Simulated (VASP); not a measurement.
**A few sheets of TaSe2 in VASP**

Wanted: how a few sheets of TaSe2 relaxes, and what it costs to take an electron out.

Main program and level: VASP 6.6.1; PBEsol; plane waves and PAW (Se, Ta).

## 1. The starting structure

The cell holds 6 atoms: 4 Se and 2 Ta. Cell: a = 3.437 Å, b = 3.437 Å, c = 24.605 Å, α = 90.0°, β = 90.0°, γ = 120.0°. It derives from TaSe2. A few sheets cut from a layered arrangement of the crystal. Vacuum lies along c.

## 2. Relaxing the slab

All atoms relax at the fixed cell.

INCAR reads:

```
SYSTEM = TaSe2
PREC = Normal
ENCUT = 300
EDIFF = 1E-05
NELM = 120
ISMEAR = 0
SIGMA = 0.05
LREAL = .FALSE.
ALGO = Fast
GGA = PS
NBANDS = 23
LORBIT = 11
LWAVE = .FALSE.
LCHARG = .FALSE.
KPAR = 2
IBRION = 2
NSW = 40
ISIF = 2
EDIFFG = -0.03
POTIM = 0.4
MAXMIX = 40
IDIPOL = 3
LDIPOL = .TRUE.
DIPOL = 0.5 0.5 0.5
```

POSCAR reads:

```
TaSe2
1.0
    3.4370000000      0.0000000000      0.0000000000
   -1.7185000000      2.9765293130      0.0000000000
    0.0000000000      0.0000000000     24.6050000000
Se Ta
4 2
Direct
    0.0000000000      0.0000000000      0.6951839060
    0.6666666670      0.3333333330      0.5650613020
    0.3333333330      0.6666666670      0.4349386980
    0.0000000000      0.0000000000      0.3048160940
    0.3333333330      0.6666666670      0.6301226040
    0.6666666670      0.3333333330      0.3698773960
```

KPOINTS reads:

```
Automatic mesh
0
Gamma
9 9 1
0 0 0
```

Potentials, in the order of the species: Se and Ta (PBE family, release 64).

Started as:

```
$ mpirun -np 2 vasp_std
```

The program printed:

```text
[banner, memory and clock lines left out]
running    2 mpi-ranks, on    1 nodes
 distrk:  each k-point on    1 cores,    2 groups
 distr:  one band on    1 cores,    1 groups

 POSCAR found type information on POSCAR SeTa
 POSCAR found :  2 types and       6 ions
|                                                                             |
|               ----> ADVICE to this user running VASP <----                  |
|                                                                             |
|     You enforced a specific xc type in the INCAR file but a different       |
|     [... a line on the potential file left out ...]
|     I HOPE YOU KNOW WHAT YOU ARE DOING!                                     |
|                                                                             |

 LDA part: xc-table for (Slater+PW92), standard interpolation
 POSCAR, INCAR and KPOINTS ok, starting setup
 FFT: planning ... GRIDC
 FFT: planning ... GRID_SOFT
 FFT: planning ... GRID
 WAVECAR not read
 entering main loop
       N       E                     dE             d eps       ncg     rms          rms(c)
DAV:   1     0.173464457170E+03    0.17346E+03   -0.95613E+03   552   0.753E+02
DAV:   2    -0.279185837477E+02   -0.20138E+03   -0.19495E+03   827   0.181E+02
DAV:   3    -0.470309370711E+02   -0.19112E+02   -0.18745E+02   713   0.636E+01
DAV:   4    -0.475106321500E+02   -0.47970E+00   -0.47676E+00   725   0.113E+01
DAV:   5    -0.475250297015E+02   -0.14398E-01   -0.14387E-01   749   0.179E+00    0.251E+01
RMM:   6    -0.455082494032E+02    0.20168E+01   -0.53259E+00   552   0.877E+00    0.121E+01
RMM:   7    -0.452361009955E+02    0.27215E+00   -0.19736E+00   552   0.609E+00    0.233E+00
RMM:   8    -0.452396697156E+02   -0.35687E-02   -0.34853E-01   620   0.244E+00    0.611E-01
RMM:   9    -0.452360995498E+02    0.35702E-02   -0.47180E-02   553   0.109E+00    0.314E-01
RMM:  10    -0.452353184589E+02    0.78109E-03   -0.23529E-02   623   0.612E-01    0.121E-01
RMM:  11    -0.452347077348E+02    0.61072E-03   -0.36805E-03   607   0.272E-01    0.731E-02
RMM:  12    -0.452347906565E+02   -0.82922E-04   -0.16995E-03   576   0.160E-01    0.470E-02
RMM:  13    -0.452348099698E+02   -0.19313E-04   -0.43762E-04   602   0.850E-02    0.180E-02
RMM:  14    -0.452349117943E+02   -0.10182E-03   -0.15090E-04   575   0.497E-02    0.911E-03
RMM:  15    -0.452349366116E+02   -0.24817E-04   -0.62335E-05   473   0.289E-02    0.111E-02
RMM:  16    -0.452349994439E+02   -0.62832E-04   -0.36717E-05   427   0.201E-02    0.334E-03
RMM:  17    -0.452350180121E+02   -0.18568E-04   -0.10193E-05   352   0.113E-02    0.430E-03
RMM:  18    -0.452350610027E+02   -0.42991E-04   -0.32382E-06   293   0.722E-03    0.125E-03
RMM:  19    -0.452351024613E+02   -0.41459E-04   -0.23961E-06   259   0.592E-03    0.730E-04
RMM:  20    -0.452351201628E+02   -0.17702E-04   -0.18300E-06   236   0.539E-03    0.369E-04
RMM:  21    -0.452351231128E+02   -0.29500E-05   -0.77433E-07   190   0.441E-03
   1 F= -.45235123E+02 E0= -.45232797E+02  d E =-.452351E+02
 curvature:   0.00 expect dE= 0.000E+00 dE for cont linesearch  0.000E+00
 trial: gam= 0.00000 g(F)=  0.114E+00 g(S)=  0.000E+00 ort = 0.000E+00 (trialstep = 0.100E+01)
 search vector abs. value=  0.114E+00
 bond charge predicted
       N       E                     dE             d eps       ncg     rms          rms(c)
DAV:   1    -0.452989414588E+02   -0.63821E-01   -0.38817E+00   685   0.939E+00    0.124E+00
RMM:   2    -0.453215217993E+02   -0.22580E-01   -0.20289E-01   567   0.219E+00    0.545E-01
RMM:   3    -0.453161887476E+02    0.53331E-02   -0.27110E-02   558   0.888E-01    0.357E-01
RMM:   4    -0.453149597751E+02    0.12290E-02   -0.98850E-03   584   0.455E-01    0.189E-01
RMM:   5    -0.453155072010E+02   -0.54743E-03   -0.19361E-03   577   0.206E-01    0.169E-01
RMM:   6    -0.453149261278E+02    0.58107E-03   -0.42214E-03   600   0.250E-01    0.477E-02
RMM:   7    -0.453150481180E+02   -0.12199E-03   -0.39458E-04   587   0.983E-02    0.190E-02
RMM:   8    -0.453150657493E+02   -0.17631E-04   -0.99809E-05   534   0.424E-02    0.185E-02
RMM:   9    -0.453150835400E+02   -0.17791E-04   -0.27598E-05   391   0.219E-02    0.669E-03
RMM:  10    -0.453150868193E+02   -0.32793E-05   -0.59972E-06   344   0.111E-02
   2 F= -.45315087E+02 E0= -.45312532E+02  d E =-.799637E-01
 trial-energy change:   -0.079964  1 .order   -0.080379   -0.113979   -0.046780
 step:   1.7443(harm=  1.6961)  dis= 0.05823  next Energy=   -45.332325 (dE=-0.972E-01)
 bond charge predicted
       N       E                     dE             d eps       ncg     rms          rms(c)
DAV:   1    -0.453232266231E+02   -0.81431E-02   -0.21508E+00   580   0.699E+00    0.924E-01
RMM:   2    -0.453306387598E+02   -0.74121E-02   -0.93587E-02   553   0.153E+00    0.151E-01
RMM:   3    -0.453318286859E+02   -0.11899E-02   -0.13617E-02   591   0.600E-01    0.330E-02
RMM:   4    -0.453320676809E+02   -0.23900E-03   -0.27863E-03   600   0.261E-01    0.319E-02
RMM:   5    -0.453321536837E+02   -0.86003E-04   -0.73184E-04   651   0.117E-01    0.491E-02
RMM:   6    -0.453321444741E+02    0.92095E-05   -0.67567E-05   428   0.363E-02
   3 F= -.45332144E+02 E0= -.45328984E+02  d E =-.970214E-01
 curvature:  -0.84 expect dE=-0.512E-04 dE for cont linesearch -0.606E-05
 trial: gam= 0.00847 g(F)=  0.606E-04 g(S)=  0.000E+00 ort =-0.904E-03 (trialstep = 0.115E+01)
 search vector abs. value=  0.535E-04
 reached required accuracy - stopping structural energy minimisation
```

The job ended after 23 s (2 MPI ranks of Intel Xeon 6975P-C (Granite Rapids), shared host; peak memory 0.36 GiB; 44 s of CPU time).

Lines that name or quote the potential files are left out of all logs, and their timing lines are given in words.

OUTCAR, selected parts (step 2):

```text
ion  position               nearest neighbor table
   1  0.000  0.000  0.695-   5 2.55   5 2.55   5 2.55
   2  0.667  0.333  0.565-   5 2.55   5 2.55   5 2.55
   3  0.333  0.667  0.435-   6 2.55   6 2.55   6 2.55
   4  0.000  0.000  0.305-   6 2.55   6 2.55   6 2.55
   5  0.333  0.667  0.630-   1 2.55   2 2.55   2 2.55   1 2.55   1 2.55   2 2.55
   6  0.667  0.333  0.370-   4 2.55   3 2.55   3 2.55   4 2.55   4 2.55   3 2.55

  LATTYP: Found a hexagonal cell.
 ALAT       =     3.4370000000
 C/A-ratio  =     7.1588594705

 Subroutine GETGRP returns: Found 12 space group operations
 (whereof 12 operations were pure point group operations)

The static configuration has the point symmetry D_3d.

 Found     12 irreducible k-points:

   k-points           NKPTS =     12   k-points in BZ     NKDIM =     12   number of bands    NBANDS=     23

   dimension x,y,z NGX =    16 NGY =   16 NGZ =  108
   dimension x,y,z NGXF=    32 NGYF=   32 NGZF=  216

   ENCUT  =  300.0 eV  22.05 Ry    4.70 a.u.   4.85  4.85 34.75*2*pi/ulx,y,z

   NELECT =      34.0000    total number of electrons

 k-points in reciprocal lattice and weights: Automatic mesh
   0.00000000  0.00000000  0.00000000       0.012
   0.11111111 -0.00000000  0.00000000       0.074
   0.22222222 -0.00000000  0.00000000       0.074
   0.33333333  0.00000000  0.00000000       0.074
   0.44444444 -0.00000000  0.00000000       0.074
   0.11111111  0.11111111  0.00000000       0.074
   0.22222222  0.11111111  0.00000000       0.148
   0.33333333  0.11111111  0.00000000       0.148
   0.44444444  0.11111111  0.00000000       0.074
   0.22222222  0.22222222  0.00000000       0.074
   0.33333333  0.22222222  0.00000000       0.148
   0.33333333  0.33333333  0.00000000       0.025

 dipolmoment           0.000000      0.000000     -0.000000 electrons x Angstroem

 average (electrostatic) potential at core
       1 -58.1539       2 -58.2161       3 -58.2161       4 -58.1539       5 -41.9637
       6 -41.9637

 E-fermi :   0.0877

 k-point     1 :       0.0000    0.0000    0.0000
  band No.  band energies     occupation
    ...
      9      -2.8799      2.00000
     10      -2.8598      2.00000
     11      -2.8598      2.00000
     12      -1.7219      2.00000
     13       0.0826      1.11335
     14       0.1812      0.00816
     15       0.1812      0.00816
     16       0.2680      0.00000
     17       0.2680      0.00000
     18       0.3864      0.00000
    ...

 k-point     2 :       0.1111   -0.0000    0.0000
  band No.  band energies     occupation
    ...
     13      -1.3551      2.00000
     14      -1.2293      2.00000
     15      -0.6333      2.00000
     16      -0.5658      2.00000
     17       0.0894      0.96064
     18       0.3128      0.00000
     19       0.9500      0.00000
     20       1.1674      0.00000
     21       1.2301      0.00000
     22       1.3353      0.00000
    ...

 k-point     3 :       0.2222   -0.0000    0.0000
  band No.  band energies     occupation
    ...
     14      -1.5198      2.00000
     15      -1.2308      2.00000
     16      -1.1483      2.00000
     17      -0.3356      2.00000
     18      -0.1664      2.00000
     19       1.3172      0.00000
     20       1.7370      0.00000
     21       1.7956      0.00000
     22       1.8245      0.00000
     23       3.1631      0.00000

  Total       -0.8604949     -0.8604949      0.0174424      0.0000000      0.0000000      0.0000000
  in kB       -5.4770390     -5.4770390      0.1110206      0.0000000      0.0000000      0.0000000
  external PRESSURE =      -3.6143524 kB  Pullay stress =       0.0000000 kB

  energy-cutoff  :      300.00
  volume of cell :      251.72
      direct lattice vectors                 reciprocal lattice vectors
     3.437000000  0.000000000  0.000000000     0.290951411  0.167980876  0.000000000
    -1.718500000  2.976529313  0.000000000     0.000000000  0.335961751  0.000000000
     0.000000000  0.000000000 24.605000000     0.000000000  0.000000000  0.040642146

 POSITION                                       TOTAL-FORCE (eV/Angst)
 -----------------------------------------------------------------------------------
      0.00000      0.00000     17.16246         0.000000     -0.000000      0.009281
      1.71850      0.99218     13.84510         0.000000      0.000000      0.022758
     -0.00000      1.98435     10.75990        -0.000000     -0.000000     -0.022758
      0.00000      0.00000      7.44254        -0.000000      0.000000     -0.009281
     -0.00000      1.98435     15.50393         0.000000      0.000000     -0.013465
      1.71850      0.99218      9.10107        -0.000000     -0.000000      0.013465
 -----------------------------------------------------------------------------------
    total drift:                                0.000000      0.000000     -0.000000

  FREE ENERGIE OF THE ION-ELECTRON SYSTEM (eV)
  ---------------------------------------------------
  free  energy   TOTEN  =       -45.3321444741 eV

  energy  without entropy=      -45.3258241286  energy(sigma->0) =      -45.32898430

 reached required accuracy - stopping structural energy minimisation

 vacuum level on the upper side and lower side of the slab         4.763         4.763

 total charge
# of ion       s       p       d       tot
------------------------------------------
    1        1.474   2.354   0.056   3.883
    2        1.475   2.346   0.058   3.878
    3        1.475   2.346   0.058   3.878
    4        1.474   2.354   0.056   3.883
    5        0.550   0.754   3.307   4.611
    6        0.550   0.754   3.307   4.611
--------------------------------------------------
tot          6.997  10.907   6.840  24.743

[... 3 further parts left out ...]
```

CONTCAR:

```
TaSe2
   1.00000000000000
     3.4369999999999998    0.0000000000000000    0.0000000000000000
    -1.7184999999999999    2.9765293129999999    0.0000000000000000
     0.0000000000000000    0.0000000000000000   24.6050000000000004
  Se              Ta
     4     2
Direct
     0.0000000000000000    0.0000000000000000    0.6975191052218288
     0.6666666670000012    0.3333333329999988    0.5626947233201587
     0.3333333329999988    0.6666666670000012    0.4373052766798414
     0.0000000000000000    0.0000000000000000    0.3024808947781713
     0.3333333329999988    0.6666666670000012    0.6301130860880580
     0.6666666670000012    0.3333333329999988    0.3698869139119420
```

The PAW data sets were made with PBE, which is usual practice but a small mismatch for other functionals. The data set Ta keeps the semicore shell frozen, which is cheaper and a little less accurate. The run keeps the 12 symmetry operations of its start, so it cannot find a distortion of lower symmetry.

Relaxation path:

```csv
step,energy less that of the first step (eV),largest force (eV/Å)
1,0.0000,0.8650
2,-0.0800,0.3576
3,-0.0970,0.0228
```

The atoms that moved most (Å):

```csv
atom,dx,dy,dz,length
Se2,0.000,0.000,-0.058,0.058
Se3,0.000,0.000,0.058,0.058
Se1,0.000,0.000,0.057,0.057
Se4,0.000,0.000,-0.057,0.057
```

The relaxed structure:

```cif
data_structure
_symmetry_space_group_name_H-M 'P 1'
_symmetry_Int_Tables_number 1
_cell_length_a 3.4370
_cell_length_b 3.4370
_cell_length_c 24.6050
_cell_angle_alpha 90.000
_cell_angle_beta 90.000
_cell_angle_gamma 120.000
_cell_volume 251.72
loop_
_atom_site_label
_atom_site_type_symbol
_atom_site_fract_x
_atom_site_fract_y
_atom_site_fract_z
_atom_site_occupancy
Se1 Se 0.00000 0.00000 0.69752 1
Se2 Se 0.66667 0.33333 0.56269 1
Se3 Se 0.33333 0.66667 0.43731 1
Se4 Se 0.00000 0.00000 0.30248 1
Ta5 Ta 0.33333 0.66667 0.63011 1
Ta6 Ta 0.66667 0.33333 0.36989 1
```

Numbers from this step:

```
electronic cycles                               : 37
electrons                                       : 34
free energy (TOTEN)                             : -45.33 eV
energy at zero smearing                         : -45.33 eV
Fermi energy                                    : 0.0877 eV
labelled metallic, from the levels on this mesh : yes
dipole moment                                   : 0, 0, 0 e·Å
```

The run ended after 3 ionic steps, 0.097 eV below its first step, once the forces on the free atoms met EDIFFG = -0.03.

Only the dipole across the slab is computed (IDIPOL = 3); zeros along the plane are no results.

(Continued in part 2 of 3.)

[Lines on the potential files, build, host, timing and source positions are cut from VASP's logs without a mark.]

[Logs are printed without paths, hosts, clocks, repeated set-up lines and the standing remarks that a program may print on its own settings, such as how far it seeks lower states.]

[Hosts, paths, dates, database ids (printed as entryN), source tags and the programs' standing remarks are cut or masked in the printed files.]

[In band tables of VASP the shares of atoms and orbitals are scaled to a sum of 1 inside the atoms' spheres.]

[Runs that stopped without an error message from VASP are left out.]
